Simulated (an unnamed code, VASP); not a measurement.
# Cross-check of GaGeTe6 (amorphous GaGeTe6) between VASP and the unnamed code

Aim: how closely do two programs agree when they are given the same cell, functional and k mesh? Of the first pair: The structure shown is the start of the unnamed-code relaxation below; VASP solves that cell, so the two are compared at the walk's first step.

Program: the unnamed code. Level of theory: plane waves, with VASP 6.6.1 beside it; LDA. Results are calculated unless marked as measured.

**1. Set-up**

The cell holds 96 atoms: 12 Ga, 12 Ge and 72 Te. Cell: a = 14.827 Å, b = 14.827 Å, c = 14.827 Å, α = 90.0°, β = 90.0°, γ = 90.0°. 96 atoms (12 Ga, 12 Ge, 72 Te) packed at random and pushed apart as soft spheres at 5.55 g/cm^3; MD (Langevin at fixed volume unless said) with the MACE-MP-0b2 small potential (Batatia et al., arXiv:2401.00096), steps of 3 fs: 1.5 ps at 1400 K, 1400 to 1050 K in 0.9 ps, 1050 to 300 K in 9 ps; then atoms relaxed; then 150 steps at 300 K.

**2. The unnamed code: relaxation, LDA**

The unnamed code runs on its default PAW (the set named soft_2) files.

The two programs are compared at the cell with which this relaxation starts, whose forces are those of its first step.

File input.yaml:

```yaml
crystal:
  lattice:
    - [14.82747, 0.0, 0.0]
    - [0.0, 14.82747, 0.0]
    - [0.0, 0.0, 14.82747]
  atoms:
    - { symbol: Ga, position: [0.33552, 0.20328, 0.79163] }
    - { symbol: Ga, position: [0.9927, 0.34355, 0.16213] }
    - { symbol: Ga, position: [0.74895, 0.19789, 0.37746] }
    - { symbol: Ga, position: [0.27974, 0.8263, 0.53932] }
    - { symbol: Ga, position: [0.35467, 0.3183, 0.97155] }
    - { symbol: Ga, position: [0.05798, 0.84472, 0.84032] }
    - { symbol: Ga, position: [0.83394, 0.75416, 0.12937] }
    - { symbol: Ga, position: [0.4702, 0.20904, 0.3763] }
    - { symbol: Ga, position: [0.56066, 0.98434, 0.34246] }
    - { symbol: Ga, position: [0.19076, 0.25903, 0.08706] }
    - { symbol: Ga, position: [0.90571, 0.3433, 0.61891] }
    - { symbol: Ga, position: [0.73445, 0.90048, 0.57344] }
    - { symbol: Ge, position: [0.82067, 0.76559, 0.39748] }
    - { symbol: Ge, position: [0.29578, 0.93237, 0.06632] }
    - { symbol: Ge, position: [0.1311, 0.44099, 0.55274] }
    - { symbol: Ge, position: [0.04781, 0.40858, 0.93757] }
    - { symbol: Ge, position: [0.81379, 0.93433, 0.3649] }
    - { symbol: Ge, position: [0.21907, 0.42754, 0.12379] }
    - { symbol: Ge, position: [0.49367, 0.93583, 0.58424] }
    - { symbol: Ge, position: [0.75811, 0.91291, 0.81772] }
    - { symbol: Ge, position: [0.88763, 0.86669, 0.01045] }
    - { symbol: Ge, position: [0.28499, 0.66319, 0.3942] }
    - { symbol: Ge, position: [0.64215, 0.59605, 0.20327] }
    - { symbol: Ge, position: [0.11623, 0.96052, 0.02975] }
    - { symbol: Te, position: [0.29077, 0.74054, 0.05442] }
    - { symbol: Te, position: [0.93412, 0.41191, 0.46199] }
    - { symbol: Te, position: [0.50582, 0.15303, 0.08564] }
    - { symbol: Te, position: [0.58799, 0.84242, 0.45432] }
    - { symbol: Te, position: [0.78102, 0.52734, 0.31972] }
    - { symbol: Te, position: [0.60396, 0.12545, 0.45791] }
[... 60 atom lines left out ...]
    - { symbol: Te, position: [0.41372, 0.35791, 0.14399] }
    - { symbol: Te, position: [0.55043, 0.36694, 0.33417] }
    - { symbol: Te, position: [0.40118, 0.48949, 0.46038] }
    - { symbol: Te, position: [0.35653, 0.24801, 0.51182] }
    - { symbol: Te, position: [0.06584, 0.28488, 0.31173] }
    - { symbol: Te, position: [0.12188, 0.8573, 0.61279] }
kpoints:
  mp_grid: { grid: [1, 1, 1] }
hamiltonian:
  xc: lda
scf:
  occupations: { method: gaussian, width: 0.05 }
output:
  forces: true
relax:
  f_tol: 0.05
  max_steps: 150
  cell: {}
```

Run with:

```bash
> dft run input.yaml --threads 16 --pin off --max-ram 31232MiB --backend cpu --events-out ev --progress --plain --runs-dir out
```

Numbers of over 12 decimals in the logs are rounded to 6 here.

Output:

```text
Engine: dft, aarch64-unknown-linux-gnu
Pseudopotentials: kind: paw
Pseudopotential: Ga, paw, valence charge 13, recommended cutoff 420 eV (normal), Ga.paw
Pseudopotential: Ge, paw, valence charge 14, recommended cutoff 420 eV (normal), Ge.paw
Pseudopotential: Te, paw, valence charge 16, recommended cutoff 420 eV (normal), Te.paw
Functional definition: SPW92
  exchange = slater_x
  correlation = pw_c
Crystal: 96 atoms, lattice volume = 3259.877 Å³
Basis set: ecut = 420 eV, 63581 PW (Γ)
Bands: 886, of which v1, the nominal top of the filled ones, is band 738 counted from 1 (737 counted from 0)
Symmetry: 1 space group operations
Space group: P1 (ITA 1), of the structure as read, at distance tolerance 1.5e-4 Å
k-points: 1
Non-local potential: Ga, projectors of the file, l = 0: 2, l = 1: 2, l = 2: 3, l = 3: 1
Non-local potential: Ge, projectors of the file, l = 0: 2, l = 1: 2, l = 2: 3, l = 3: 1
Non-local potential: Te, projectors of the file, l = 0: 2, l = 1: 2, l = 2: 2, l = 3: 2
PAW form: soft (Blöchl's): semilocal exchange-correlation on the pseudo side does not see the compensation charge
PAW frozen core: Ga, regenerated for the run's functional, and the local potential with it (the file was generated under x = pbe(κ = 0.804, μ = 0.219515), c = pbe(β = 0.066725))
PAW frozen core: Ge, regenerated for the run's functional, and the local potential with it (the file was generated under x = pbe(κ = 0.804, μ = 0.219515), c = pbe(β = 0.066725))
PAW frozen core: Te, regenerated for the run's functional, and the local potential with it (the file was generated under x = pbe(κ = 0.804, μ = 0.219515), c = pbe(β = 0.066725))
PAW one-centre angular grid: Ga, 590 points (default); XC on 64 Gauss nodes
PAW one-centre angular grid: Ge, 590 points (default); XC on 64 Gauss nodes
PAW one-centre angular grid: Te, 590 points (default); XC on 64 Gauss nodes
Initial density: superposition of atomic densities (neutral atoms: chi_scale 0, normalization atom), corrected by the library's trained network
Initial wavefunctions: pseudopotential atomic-orbital guess
Functional: x = slater, c = lda
SCF iter   1: F=—  HF=-586616.169134 eV  |F-HF|=—  |Δ(HF+E_count)|=         —  Δρ=5.33e-3  dr2=1.58e0  ethr=1.77e-3  ⟨swp⟩=6.0  Hψ=3246  notcnv=0  defer=29
preconditioner: auto → LDOS  [insulator: Δε(μ)=0.058 eV  Ē_g=10.108 eV  σ=0.050 eV  W_gap=0.58  n_scr=738 (ndim 8)  ℏωp=16.4 eV  f_vac=0.090  D(μ)=42.58/eV (n_scr^D=202)  ε∞_Penn≈3.6  β→1.0]
SCF iter   2: F=—  HF=-586615.878166 eV  |F-HF|=—  |Δ(HF+E_count)|=   2.91e-1  Δρ=1.94e-3  dr2=3.62e-1  ethr=1.07e-4  ⟨swp⟩=3.0  Hψ=1642  notcnv=0  defer=134
SCF iter   3: F=—  HF=-586615.817180 eV  |F-HF|=—  |Δ(HF+E_count)|=   6.10e-2  Δρ=9.05e-4  dr2=6.94e-2  ethr=2.45e-5  ⟨swp⟩=2.0  Hψ=1496  notcnv=0  defer=134
SCF iter   4: F=—  HF=-586615.802659 eV  |F-HF|=—  |Δ(HF+E_count)|=   1.45e-2  Δρ=2.28e-4  dr2=5.22e-3  ethr=4.70e-6  ⟨swp⟩=2.0  Hψ=1477  notcnv=0  defer=134
SCF iter   5: F=—  HF=-586615.801939 eV  |F-HF|=—  |Δ(HF+E_count)|=   7.20e-4  Δρ=9.91e-5  dr2=1.08e-3  ethr=3.54e-7  ⟨swp⟩=2.0  Hψ=1241  notcnv=0  defer=134
SCF iter   6: F=—  HF=-586615.801680 eV  |F-HF|=—  |Δ(HF+E_count)|=   2.59e-4  Δρ=4.73e-5  dr2=2.31e-4  ethr=7.34e-8  ⟨swp⟩=2.0  Hψ=1241  notcnv=0  defer=134
SCF iter   7: F=—  HF=-586615.801592 eV  |F-HF|=—  |Δ(HF+E_count)|=   8.81e-5  Δρ=1.90e-5  dr2=3.47e-5  ethr=1.56e-8  ⟨swp⟩=2.0  Hψ=1326  notcnv=0  defer=134
SCF iter   8: F=—  HF=-586615.799632 eV  |F-HF|=—  |Δ(HF+E_count)|=   1.96e-3  Δρ=8.33e-6  dr2=6.42e-6  ethr=2.35e-9  ⟨swp⟩=2.0  Hψ=1356  notcnv=0  defer=134
SCF iter   9: F=—  HF=-586615.799631 eV  |F-HF|=—  |Δ(HF+E_count)|=   7.44e-7  Δρ=3.65e-6  dr2=1.30e-6  ethr=4.35e-10  ⟨swp⟩=2.0  Hψ=1311  notcnv=0  defer=134
SCF iter  10: F=—  HF=-586615.799631 eV  |F-HF|=—  |Δ(HF+E_count)|=   2.12e-7  Δρ=1.70e-6  dr2=3.17e-7  ethr=8.82e-11  ⟨swp⟩=2.0  Hψ=1311  notcnv=0  defer=134
SCF iter  11: F=-586615.799631 eV  HF=-586615.799631 eV  |F-HF|=6.94e-8  |Δ(HF+E_count)|=   4.14e-8  Δρ=8.80e-7  dr2=7.59e-8  ethr=6.78e-12  ⟨swp⟩=4.0  Hψ=2393  notcnv=0
SCF 1 converged in 11 iterations: F = -586615.799631 eV  dr2 = 7.59e-8
  greatest PAW one-centre occupation: 0.999 electrons in one spin orbital (limit 2), on the Te atom at site 37 (counted from 0), in its partial waves of l = 2
relax step   1: F+E_penalty+E_count = -586615.79963076 eV  Δ(F+E_penalty+E_count) = +0.000e0 eV  max|allowed force component| = 9.167e-1 eV/Å  Δτ_max = 0.0000 Å  P = -2.150 GPa  Ω = 3259.877 Å³  (11 SCF iters, dr2 threshold 1.00e-7 eV, accepted)
Crystal: 96 atoms, lattice volume = 2997.878 Å³
Basis set: ecut = 420 eV, 58455 PW (Γ)
Initial density: handed on by an earlier stage of this run
Initial wavefunctions: those handed on with the density
iter 1 solved again at ethr=1.82e-4 eV; its pass at ethr=3.10e-3 eV (dr2=2.69e0 eV) is discarded
[...]
atom  94  Te     0.00397247     0.00045108     0.00845039
  atom  95  Te     0.01216876     0.00295415     0.00502353
  atom  96  Te    -0.00095644     0.03080615    -0.04003522
  max |Σ_I F_I| component: 5.05e-5 eV/Å
--- Stress (GPa, compression-positive) ---
       -0.016056      -0.000987      -0.002862
       -0.000987       0.023976       0.002905
       -0.002862       0.002905      -0.013742
  P = ⅓ Tr σ = -0.0019 GPa (-0.019 kbar)
--- Relaxed structure (20 steps of the walk, 20 accepted, 1 SCFs on fresh bases) ---
  F+E_penalty+E_count = -586626.24184860 eV   max|allowed force component| = 4.004e-2 eV/Å   (the final SCF, on the basis selected at the relaxed cell)
  cell:  # Å, volume = 2942.0435 Å³
    - [14.066681, -0.011351, -0.086246]
    - [-0.011351, 14.855395, -0.161413]
    - [-0.086246, -0.161413, 14.081340]
  atoms:
    - { symbol: Ga, position: [0.333896, 0.236828, 0.781867] }
    - { symbol: Ga, position: [0.968631, 0.327866, 0.161094] }
    - { symbol: Ga, position: [0.735783, 0.203630, 0.370716] }
    - { symbol: Ga, position: [0.305296, 0.876618, 0.570594] }
    - { symbol: Ga, position: [0.373597, 0.309980, 0.987216] }
    - { symbol: Ga, position: [0.067386, 0.821173, 0.876912] }
    - { symbol: Ga, position: [0.801441, 0.730955, 0.124144] }
    - { symbol: Ga, position: [0.463942, 0.210095, 0.365990] }
    - { symbol: Ga, position: [0.555660, 0.987387, 0.343604] }
    - { symbol: Ga, position: [0.166180, 0.251035, 0.078352] }
    - { symbol: Ga, position: [0.934012, 0.377362, 0.662510] }
    - { symbol: Ga, position: [0.756689, 0.900798, 0.566210] }
    - { symbol: Ge, position: [0.795373, 0.768332, 0.393789] }
    - { symbol: Ge, position: [0.278524, 0.939482, -0.031052] }
    - { symbol: Ge, position: [0.128743, 0.455474, 0.540507] }
    - { symbol: Ge, position: [0.055852, 0.397015, 0.919687] }
    - { symbol: Ge, position: [0.813844, 0.942961, 0.372505] }
    - { symbol: Ge, position: [0.212592, 0.414497, 0.127150] }
    - { symbol: Ge, position: [0.537612, 0.904878, 0.637977] }
    - { symbol: Ge, position: [0.792063, 0.890186, 0.821372] }
    - { symbol: Ge, position: [0.883032, 0.855164, 0.040214] }
    - { symbol: Ge, position: [0.290667, 0.667712, 0.382496] }
    - { symbol: Ge, position: [0.600633, 0.599103, 0.208112] }
    - { symbol: Ge, position: [0.113626, 0.991816, 0.071254] }
    - { symbol: Te, position: [0.268751, 0.751037, -0.014262] }
    - { symbol: Te, position: [0.943585, 0.392571, 0.472761] }
    - { symbol: Te, position: [0.512874, 0.113781, 0.078333] }
    - { symbol: Te, position: [0.601541, 0.853976, 0.460377] }
    - { symbol: Te, position: [0.748521, 0.531030, 0.321649] }
    - { symbol: Te, position: [0.599736, 0.125230, 0.463660] }
    - { symbol: Te, position: [0.792359, 0.374677, 0.174557] }
    - { symbol: Te, position: [0.573652, 0.539730, 0.640305] }
    - { symbol: Te, position: [0.258015, 0.593805, 0.548896] }
    - { symbol: Te, position: [0.427304, 0.749234, 0.612000] }
    - { symbol: Te, position: [0.737398, 0.570616, 0.053802] }
    - { symbol: Te, position: [0.125784, 0.017604, 0.419248] }
    - { symbol: Te, position: [0.463083, 0.928343, 0.055676] }
    - { symbol: Te, position: [0.475873, 0.639356, 0.374976] }
    - { symbol: Te, position: [0.087522, -0.00398457, 0.874691] }
    - { symbol: Te, position: [0.613155, 0.140579, 0.912717] }
    - { symbol: Te, position: [0.403647, 0.066281, 0.266754] }
    - { symbol: Te, position: [0.434349, 0.697835, 0.089477] }
    - { symbol: Te, position: [0.529231, 0.894149, 0.873003] }
    - { symbol: Te, position: [0.896958, 0.117012, 0.376758] }
    - { symbol: Te, position: [0.506573, 0.302698, 0.856443] }
    - { symbol: Te, position: [0.938748, 0.033845, 0.143190] }
    - { symbol: Te, position: [0.027710, 0.483715, 0.096166] }
    - { symbol: Te, position: [0.356494, 0.687291, 0.804557] }
[...]
- { symbol: Te, position: [0.063998, 0.533515, 0.346704] }
    - { symbol: Te, position: [0.209011, 0.384027, 0.334654] }
    - { symbol: Te, position: [0.401969, 0.328931, 0.170663] }
    - { symbol: Te, position: [0.552901, 0.369350, 0.344962] }
    - { symbol: Te, position: [0.412037, 0.473451, 0.451253] }
    - { symbol: Te, position: [0.334122, 0.266007, 0.484944] }
    - { symbol: Te, position: [0.050184, 0.264145, 0.321687] }
    - { symbol: Te, position: [0.125937, 0.899327, 0.606097] }
```

Wall time 12 min (16 threads of Arm Neoverse V1, shared host); peak memory 6.4 GiB.

**3. VASP: single point, LDA, start cell, pair 1**

The same cell, functional (in two slightly different forms), mesh and smearing now go to VASP, with its own data sets.

Lines of VASP's logs that name or quote its potential files are left out.

File INCAR:

```
SYSTEM = GaGeTe6
PREC = Accurate
ENCUT = 410
EDIFF = 1E-06
NELM = 120
ISMEAR = 0
SIGMA = 0.05
LREAL = Auto
ALGO = Normal
GGA = PW92
NBANDS = 448
LORBIT = 11
LWAVE = .FALSE.
LCHARG = .FALSE.
ISIF = 2
LASPH = .TRUE.
GGA_COMPAT = .FALSE.
EFERMI = MIDGAP
NCORE = 2
```

File POSCAR:

```
GaGeTe6
1.0
   14.8274700000      0.0000000000      0.0000000000
    0.0000000000     14.8274700000      0.0000000000
    0.0000000000      0.0000000000     14.8274700000
Ga Ge Te
12 12 72
Direct
    0.3355191412      0.2032781048      0.7916320181
    0.9926980125      0.3435515297      0.1621315032
    0.7489477301      0.1978894579      0.3774615629
    0.2797375412      0.8262974061      0.5393232966
    0.3546727796      0.3183010992      0.9715480793
    0.0579802218      0.8447226668      0.8403186788
    0.8339386288      0.7541610268      0.1293679906
    0.4702015920      0.2090376848      0.3763015538
    0.5606620684      0.9843419005      0.3424589630
    0.1907607974      0.2590327278      0.0870613800
    0.9057108192      0.3433019929      0.6189120598
    0.7344476165      0.9004772898      0.5734424012
    0.8206727109      0.7655925117      0.3974784640
    0.2957820855      0.9323707956      0.0663228454
    0.1311012600      0.4409922934      0.5527375877
    0.0478099096      0.4085794812      0.9375706038
    0.8137868429      0.9343333691      0.3648970458
    0.2190731123      0.4275375367      0.1237905051
    0.4936715434      0.9358305901      0.5842399276
    0.7581131508      0.9129069221      0.8177187342
    0.8876295147      0.8666886529      0.0104468261
    0.2849913033      0.6631879882      0.3942007639
    0.6421527071      0.5960490900      0.2032713605
    0.1162302132      0.9605212487      0.0297488378
    0.2907711160      0.7405376642      0.0544192637
    0.9341175534      0.4119111352      0.4619871091
    0.5058179177      0.1530267807      0.0856383456
    0.5879897245      0.8424228813      0.4543189094
    0.7810233303      0.5273387840      0.3197173894
    0.6039600822      0.1254495878      0.4579068445
[... 60 atom lines left out ...]
    0.4137185912      0.3579100143      0.1439895006
    0.5504310580      0.3669405502      0.3341702934
    0.4011810511      0.4894901153      0.4603819802
    0.3565274453      0.2480126414      0.5118202903
    0.0658372602      0.2848766512      0.3117322106
    0.1218818854      0.8573006723      0.6127882909
```

File KPOINTS:

```
Automatic mesh
0
Gamma
1 1 1
0 0 0
```

The projector-augmented-wave data sets are Ga_d, Ge_d and Te (LDA family, release 64).

Run with:

```bash
> mpirun -np 8 vasp_gam
```

Output:

```text
[banner, memory and clock lines left out]
running    8 mpi-ranks, on    1 nodes
[...]
|                                                                             |
|               ----> ADVICE to this user running VASP <----                  |
|                                                                             |
|     You enforced a specific xc type in the INCAR file but a different       |
|     [... a line on the potential file left out ...]
|     I HOPE YOU KNOW WHAT YOU ARE DOING!                                     |
|                                                                             |

 LDA part: xc-table for (Slater(with rela. corr.)+PW92), standard interpolation
 POSCAR, INCAR and KPOINTS ok, starting setup
[...]
entering main loop
       N       E                     dE             d eps       ncg     rms          rms(c)
DAV:   1     0.117952346259E+05    0.11795E+05   -0.24122E+05   904   0.199E+03
DAV:   2     0.317086072209E+04   -0.86244E+04   -0.83620E+04   904   0.544E+02
DAV:   3     0.110972629222E+03   -0.30599E+04   -0.29255E+04  1240   0.227E+02
DAV:   4    -0.324558467405E+03   -0.43553E+03   -0.41037E+03  1136   0.875E+01
[...]
DAV:  38    -0.364315269877E+03    0.40401E-04   -0.26131E-05   896   0.835E-03    0.108E-01
DAV:  39    -0.364315254353E+03    0.15524E-04   -0.64231E-05   952   0.112E-02    0.873E-02
DAV:  40    -0.364315253935E+03    0.41767E-06   -0.84407E-06  1072   0.499E-03
   1 F= -.36431525E+03 E0= -.36427919E+03  d E =-.721204E-01
```

OUTCAR, selected parts (step 3):

```text
  FREE ENERGIE OF THE ION-ELECTRON SYSTEM (eV)
  ---------------------------------------------------
  free  energy   TOTEN  =      -364.3152539355 eV

  energy  without entropy=     -364.2431334987  energy(sigma->0) =     -364.27919372
```

The gap is under twice the smearing width, so the edge states are partly filled and the run can't tell a small gap from a semimetal.

(Part 1 of 2 ends here.)

[Lines on the potential files, build, host, timing and source positions are cut from VASP's logs without a mark.]

[Logs are printed without paths, hosts, clocks, repeated set-up lines and the standing remarks that a program may print on its own settings, such as how far it seeks lower states.]

[Hosts, paths, dates, database ids (printed as entryN), source tags and the programs' standing remarks are cut or masked in the printed files.]

[VASP runs that did not converge can be left out without a line of their own.]
